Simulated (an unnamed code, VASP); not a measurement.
# GaP in two plane-wave programs, part 2 of 2

Aim: how closely do two programs agree when they are given the same cell, functional and k mesh? The cell is taken from a series of runs on this material, whose earlier steps may have relaxed, scaled, displaced or heated it; both programs get it as it stands.

VASP 6.6.1 and the unnamed code.

So far: Set-up; VASP: zone-centre phonons, PBE.

## Step 3: unnamed code: zone-centre phonons, PBE

Level of this step: the unnamed code beside VASP: Kohn-Sham DFT, plane waves, PBE (unnamed code).

The unnamed code runs on its PAW soft_1 files.

The same cell, functional and mesh now go to the unnamed code, which takes its cutoff from its data sets.

Contents of input.yaml:

```yaml
crystal:
  lattice:
    - [0.0, 2.7377146093, 2.8083251344]
    - [2.7377146093, 0.0, 2.8083251344]
    - [2.7377146093, 2.7377146093, 0.0]
  atoms:
    - { symbol: P, position: [0.75, 0.75, 0.75] }
    - { symbol: Ga, position: [0.0, 0.0, 0.0] }
kpoints:
  mp_grid: { grid: [12, 12, 12] }
hamiltonian:
  xc: pbe
  pseudopotentials: { kind: paw, paw: { folder: soft_1 } }
scf:
  occupations: { method: fixed }
output:
  eigenvalues: true
phonons:
  method: dfpt
  dielectric: true
  rigid_motions: translations
```

Launch:

```
dft run input.yaml --threads 4 --pin off --max-ram 10240MiB --backend cpu --events-out ev --progress --plain --runs-dir out
```

Numbers of over 12 decimals in the logs are rounded to 6 here.

Log:

```text
Engine: dft, aarch64-unknown-linux-gnu
Pseudopotentials: kind: paw
Pseudopotential: P, paw, valence charge 5, recommended cutoff 420 eV (normal), soft_1/P.paw
Pseudopotential: Ga, paw, valence charge 13, recommended cutoff 420 eV (normal), soft_1/Ga.paw
Functional definition: PBE
  parameter kappa = 0.804
  parameter beta = 0.066725
  exchange = pbe_x(kappa = kappa, mu = beta*pi^2/3)
  correlation = pbe_c(beta = beta)
Crystal: 2 atoms, lattice volume = 42.097 Å³
Basis set: ecut = 420 eV, 853 PW (Γ), exchange–correlation on 54×54×54 points (8 copies of the dense FFT grid, shifted against one another)
Bands: 13, of which v1, the nominal top of the filled ones, is band 9 counted from 1 (8 counted from 0)
Symmetry: 8 space group operations
k-points: 868 of 1728 (irreducible under 1 space group operation, time reversal used)
Non-local potential: P, projectors of the file, l = 0: 2, l = 1: 2, l = 2: 1
Non-local potential: Ga, projectors of the file, l = 0: 2, l = 1: 2, l = 2: 3, l = 3: 1
PAW form: soft (Blöchl's): semilocal exchange-correlation on the pseudo side does not see the compensation charge
PAW one-centre angular grid: P, 110 points (default); XC on 64 Gauss nodes
PAW one-centre angular grid: Ga, 590 points (default); XC on 64 Gauss nodes
Initial density: superposition of atomic densities (chi_scale 0.1, normalization cell, long waves kept (reshape's long-wave potential 0.00 eV rms))
Initial wavefunctions: pseudopotential atomic-orbital guess
Functional: x = pbe(κ = 0.804, μ = 0.219515), c = pbe(β = 0.066725)
SCF iter   1: F=—  HF=-4539.697204 eV  |F-HF|=—  |Δ(HF+E_count)|=         —  Δρ=4.49e-2  dr2=6.75e-1  ethr=3.10e-3  ⟨swp⟩=5.0  Hψ=60601  notcnv=0  defer=1659
preconditioner: auto → none  [insulator: Δε(μ)=1.601 eV  Ē_g=15.176 eV  n_scr=14 (ndim 8)  ℏωp=24.3 eV  f_vac=0.000  ε∞_Penn≈3.6]
SCF iter   2: F=—  HF=-4539.567336 eV  |F-HF|=—  |Δ(HF+E_count)|=   1.30e-1  Δρ=2.11e-2  dr2=1.01e-1  ethr=3.10e-3  ⟨swp⟩=2.1  Hψ=20786  notcnv=0  defer=1622
SCF iter   3: F=—  HF=-4539.563870 eV  |F-HF|=—  |Δ(HF+E_count)|=   3.47e-3  Δρ=5.64e-3  dr2=1.34e-2  ethr=5.64e-4  ⟨swp⟩=3.0  Hψ=20866  notcnv=0  defer=1702
SCF iter   4: F=—  HF=-4539.560362 eV  |F-HF|=—  |Δ(HF+E_count)|=   3.51e-3  Δρ=2.07e-3  dr2=7.34e-4  ethr=7.42e-5  ⟨swp⟩=2.2  Hψ=21041  notcnv=0  defer=1727
SCF iter   5: F=—  HF=-4539.559980 eV  |F-HF|=—  |Δ(HF+E_count)|=   3.82e-4  Δρ=4.35e-4  dr2=3.28e-5  ethr=4.08e-6  ⟨swp⟩=2.0  Hψ=20833  notcnv=0  defer=1735
SCF iter   6: F=—  HF=-4539.559999 eV  |F-HF|=—  |Δ(HF+E_count)|=   1.97e-5  Δρ=4.05e-5  dr2=3.09e-7  ethr=1.82e-7  ⟨swp⟩=2.8  Hψ=18735  notcnv=0  defer=333
SCF iter   7: F=—  HF=-4539.560000 eV  |F-HF|=—  |Δ(HF+E_count)|=   2.46e-7  Δρ=5.71e-6  dr2=1.04e-8  ethr=1.72e-9  ⟨swp⟩=2.0  Hψ=19089  notcnv=0  defer=8
SCF iter   8: F=-4539.560000 eV  HF=-4539.560000 eV  |F-HF|=4.55e-11  |Δ(HF+E_count)|=   2.41e-8  Δρ=2.80e-7  dr2=2.23e-11  ethr=1.00e-12  ⟨swp⟩=8.1  Hψ=90541  notcnv=0
SCF 1 converged in 8 iterations: F = -4539.560000 eV  dr2 = 2.23e-11
  greatest PAW one-centre occupation: 0.994 electrons in one spin orbital (limit 2), on the Ga atom at site 1 (counted from 0), in its partial waves of l = 2
NSCF: frozen V_eff on 3 k-points
DFPT response loops at Γ: preconditioner auto → none (the input reference at scf.mixing.eps_inf says where Resta's filter doesn't serve); β = 0.50; Broyden in place of MSR1
── the response to a field inside a basis, on 12×12×12 k-points: an SCF that follows is theirs, and a resumed run solves both again ──
Bands: 10, of which v1, the nominal top of the filled ones, is band 9 counted from 1 (8 counted from 0)
k-points: 468 of 1728 (irreducible under 2 space group operations, time reversal used)
Initial density: handed on by an earlier stage of this run
Initial wavefunctions: pseudopotential atomic-orbital guess (no wavefunctions were taken with the density)
Eigensolver: Dense (468 Hₖ)
SCF iter   1: F=—  HF=-4539.559559 eV  |F-HF|=—  |Δ(HF+E_count)|=         —  Δρ=2.01e-4  dr2=6.55e-6  ethr=1.00e-1
preconditioner: auto → none  [insulator: Δε(μ)=1.536 eV  Ē_g=13.019 eV  n_scr=14 (ndim 8)  ℏωp=24.3 eV  f_vac=0.011  ε∞_Penn≈4.5]
SCF iter   2: F=—  HF=-4539.559558 eV  |F-HF|=—  |Δ(HF+E_count)|=   8.99e-7  Δρ=1.55e-4  dr2=4.13e-6  ethr=3.64e-8
SCF iter   3: F=—  HF=-4539.559559 eV  |F-HF|=—  |Δ(HF+E_count)|=   1.15e-6  Δρ=3.74e-5  dr2=6.15e-7  ethr=2.30e-8
SCF iter   4: F=-4539.559558 eV  HF=-4539.559558 eV  |F-HF|=7.32e-9  |Δ(HF+E_count)|=   7.71e-7  Δρ=5.91e-6  dr2=1.16e-8  ethr=3.41e-9
SCF 1 converged in 4 iterations: F = -4539.559558 eV  dr2 = 1.16e-8
DFPT response loops at Γ: mixed as the last ones told, above
WARN: field response: ε∞ stands inside a basis, on 12×12×12 points; the force constants stand on the 12×12×12 k-mesh, whose period is 12.02 times the interband length at k = (0.0000, 0.0000, 0.0000), direct gap 1.456 eV, under 14: take them and everything formed from them as unconverged, and compare with a denser kpoints.mp_grid
SCF converged after 8 iterations
Free energy (F): -4539.560000 eV
Harris-Foulkes:  -4539.560000 eV  (|F-HF|=4.55e-11)
Internal energy: -4539.560000 eV  (E = F + TS)
E sigma→0 (E₀):  -4539.560000 eV
Fermi energy:    6.635703 eV
--- Per-component energies (eV) ---
  E_band       = -65.547672
  E_kinetic    = 179.610114
  E_local      = -1701.593225  (includes V_loc(G=0)·N_el)
  E_nonlocal   = -60.285874
  E_hartree    = 1024.381661
  E_xc         = -135.777921
  E_vxc        = -116.413408  (∫ρ·V_xc dr)
  E_paw        = -2550.184384  (= ΣΔE_a)
  E_vpaw       = -415.628459  (= ΣTr[D̂ρ^β])
  E_aug_tail   = -0.000219  (compensation charges beyond the density's cutoff)
  E_ewald      = -1295.710152
  E_smearing   = -0.000000  (= −TS)
  E_closure    = 0.000000  (closes the sum)
  Σ components = -4539.560000   (vs F -4539.560000, Δ=0.00e0)
--- Band table (eV; the first three rows and the last of 868) ---
  k-point 0: bands = [... 5 lower, -5.6148, 6.4909, 6.6357, 6.6357, 8.0913, 10.4678, 10.4678, 10.5245]
  k-point 1: bands = [... 5 lower, -5.5287, 5.6693, 6.4352, 6.5375, 8.6388, 10.6013, 10.6302, 10.7135]
  k-point 2: bands = [... 5 lower, -5.2766, 4.2285, 6.1750, 6.3038, 8.8232, 10.9974, 11.0047, 11.4940]
  k-point 867: bands = [... 5 lower, -3.6735, 0.1763, 5.4243, 5.6288, 8.1318, 11.2366, 11.4047, 14.7942]
--- Phonons (Γ-DFPT): 4 representative perturbations + reference, on 868 of 1728 k-points (Σ response iterations 12) ---
  k mesh reduced under 1 symmetry operation, with k and −k counted as one. Each operation leaves every solved perturbation unchanged. A smaller set is not considered because the run solves the response to a homogeneous field
  ASR residual: 2.233e-4 → 0.000e0 eV/Å²; symmetrization residual: 2.835e-6 eV/Å²
  ASR residual per site (eV/Å²): 4.44e-5 2.23e-4
  Γ frequencies (cm⁻¹): 0.00 0.00 0.00 340.61 340.61 340.97
  ε∞ (high-frequency dielectric tensor):
       10.648924     0.000000     0.000000
        0.000000    10.648924     0.000000
        0.000000     0.000000    10.879541
  ε⁰ (static dielectric tensor: ions relaxed, cell fixed):
       12.868531     0.000000     0.000000
        0.000000    12.868531     0.000000
        0.000000     0.000000    13.339689
  ε⁰ − ε∞ (ionic part):
        2.219608     0.000000     0.000000
        0.000000     2.219608     0.000000
        0.000000     0.000000     2.460148
  softest optical mode at Γ: 340.61 cm⁻¹; the repairs (sum rule, projections) moved no ω² at Γ by more than (1.01 cm⁻¹)²
  Born effective charges Z* (e; rows j = field, columns β = displacement):
    site 0:
        -2.17363    0.00000    0.00000
        -0.00000   -2.17363   -0.00000
        -0.00000   -0.00000   -2.29079
    site 1:
         2.17363   -0.00000   -0.00000
         0.00000    2.17363    0.00000
         0.00000    0.00000    2.29079
  Z* charge neutrality: 2.022e-3 e pre-enforcement
  solved inside a basis spanned on kpoints, on 12×12×12 k-points, its susceptibility summed on 16×16×16: ε∞ is read to err by 3.5e-2, Z* by 1.5e-2 e (field_mesh: kpoints solves on kpoints); Z* is corrected for what the basis lacks
  optical modes at Γ without the LO–TO term, one row a degenerate level:
      ω (cm⁻¹)  modes    IR ((D/Å)²/amu)
        340.61      2            10.1651
        340.97      1             5.6452
  optical modes at Γ + LO–TO along q̂ = [1.0000, 0.0000, 0.0000]:
      ω (cm⁻¹)  modes    IR ((D/Å)²/amu)
        340.61      1             5.0825
        340.97      1             5.6452
        374.43      1             5.0825
  optical modes at Γ + LO–TO along q̂ = [0.0000, 1.0000, 0.0000]:
      ω (cm⁻¹)  modes    IR ((D/Å)²/amu)
        340.61      1             5.0825
        340.97      1             5.6452
        374.43      1             5.0825
  optical modes at Γ + LO–TO along q̂ = [0.0000, 0.0000, 1.0000]:
      ω (cm⁻¹)  modes    IR ((D/Å)²/amu)
        340.61      2            10.1651
        377.55      1             5.6452
```

The job ended after 2 min (4 threads of Arm Neoverse V1, shared host; peak memory 1.9 GiB).

## Step 4: Differences

Known differences besides the potentials themselves: fixed occupations in the unnamed code, narrow Gaussian smearing in VASP; VASP's response is taken on the typed mesh, the unnamed code refines its own for the field response alone; the cutoff is 420 eV in the unnamed code and 500 eV in VASP. Total energies have different zeros and are not compared.

Both answers:

```csv
quantity,unnamed code,VASP,difference
ε∞ xx,10.65,10.82,-1.55 %
ε∞ yy,10.65,10.82,-1.55 %
ε∞ zz,10.88,11.01,-1.20 %
Born charge of P1 (mean of the diagonal) (e),-2.21,-2.24,+0.03
Born charge of Ga2 (mean of the diagonal) (e),2.21,2.24,-0.03
optical mode 1 to 2 (cm⁻¹),340.6,339.5,+0.33 %
optical mode 3 (cm⁻¹),341.0,339.7,+0.37 %
```

Modes are paired by rising frequency, not by their patterns, so a pair may set unlike modes beside each other; they are those without the splitting of longitudinal modes.

## Step 5: Results

```
r.m.s. difference of the optical zone-centre modes, each program's sorted by frequency (zone-centre phonons, PBE) : 1.2 cm⁻¹
difference in ε∞ xx (zone-centre phonons, PBE)                                                                    : -1.6 %
```

**Reading.** The r.m.s. difference of the optical zone-centre modes, each program's sorted by frequency is 1.2 cm⁻¹ (zone-centre phonons, PBE). Among the rows given in per cent, the largest difference of the zone-centre phonons, PBE pair is in ε∞ xx, -1.6 %. Such differences can come from data sets, numerical settings and the points named under the comparisons, not from the functional's error against experiment.

[Lines on the potential files, build, host, timing and source positions are cut from VASP's logs without a mark.]

[Logs are printed without paths, hosts, clocks, repeated set-up lines and the standing remarks that a program may print on its own settings, such as how far it seeks lower states.]

[Hosts, paths, dates, database ids (printed as entryN), source tags and the programs' standing remarks are cut or masked in the printed files.]

[VASP runs that did not converge can be left out without a line of their own.]
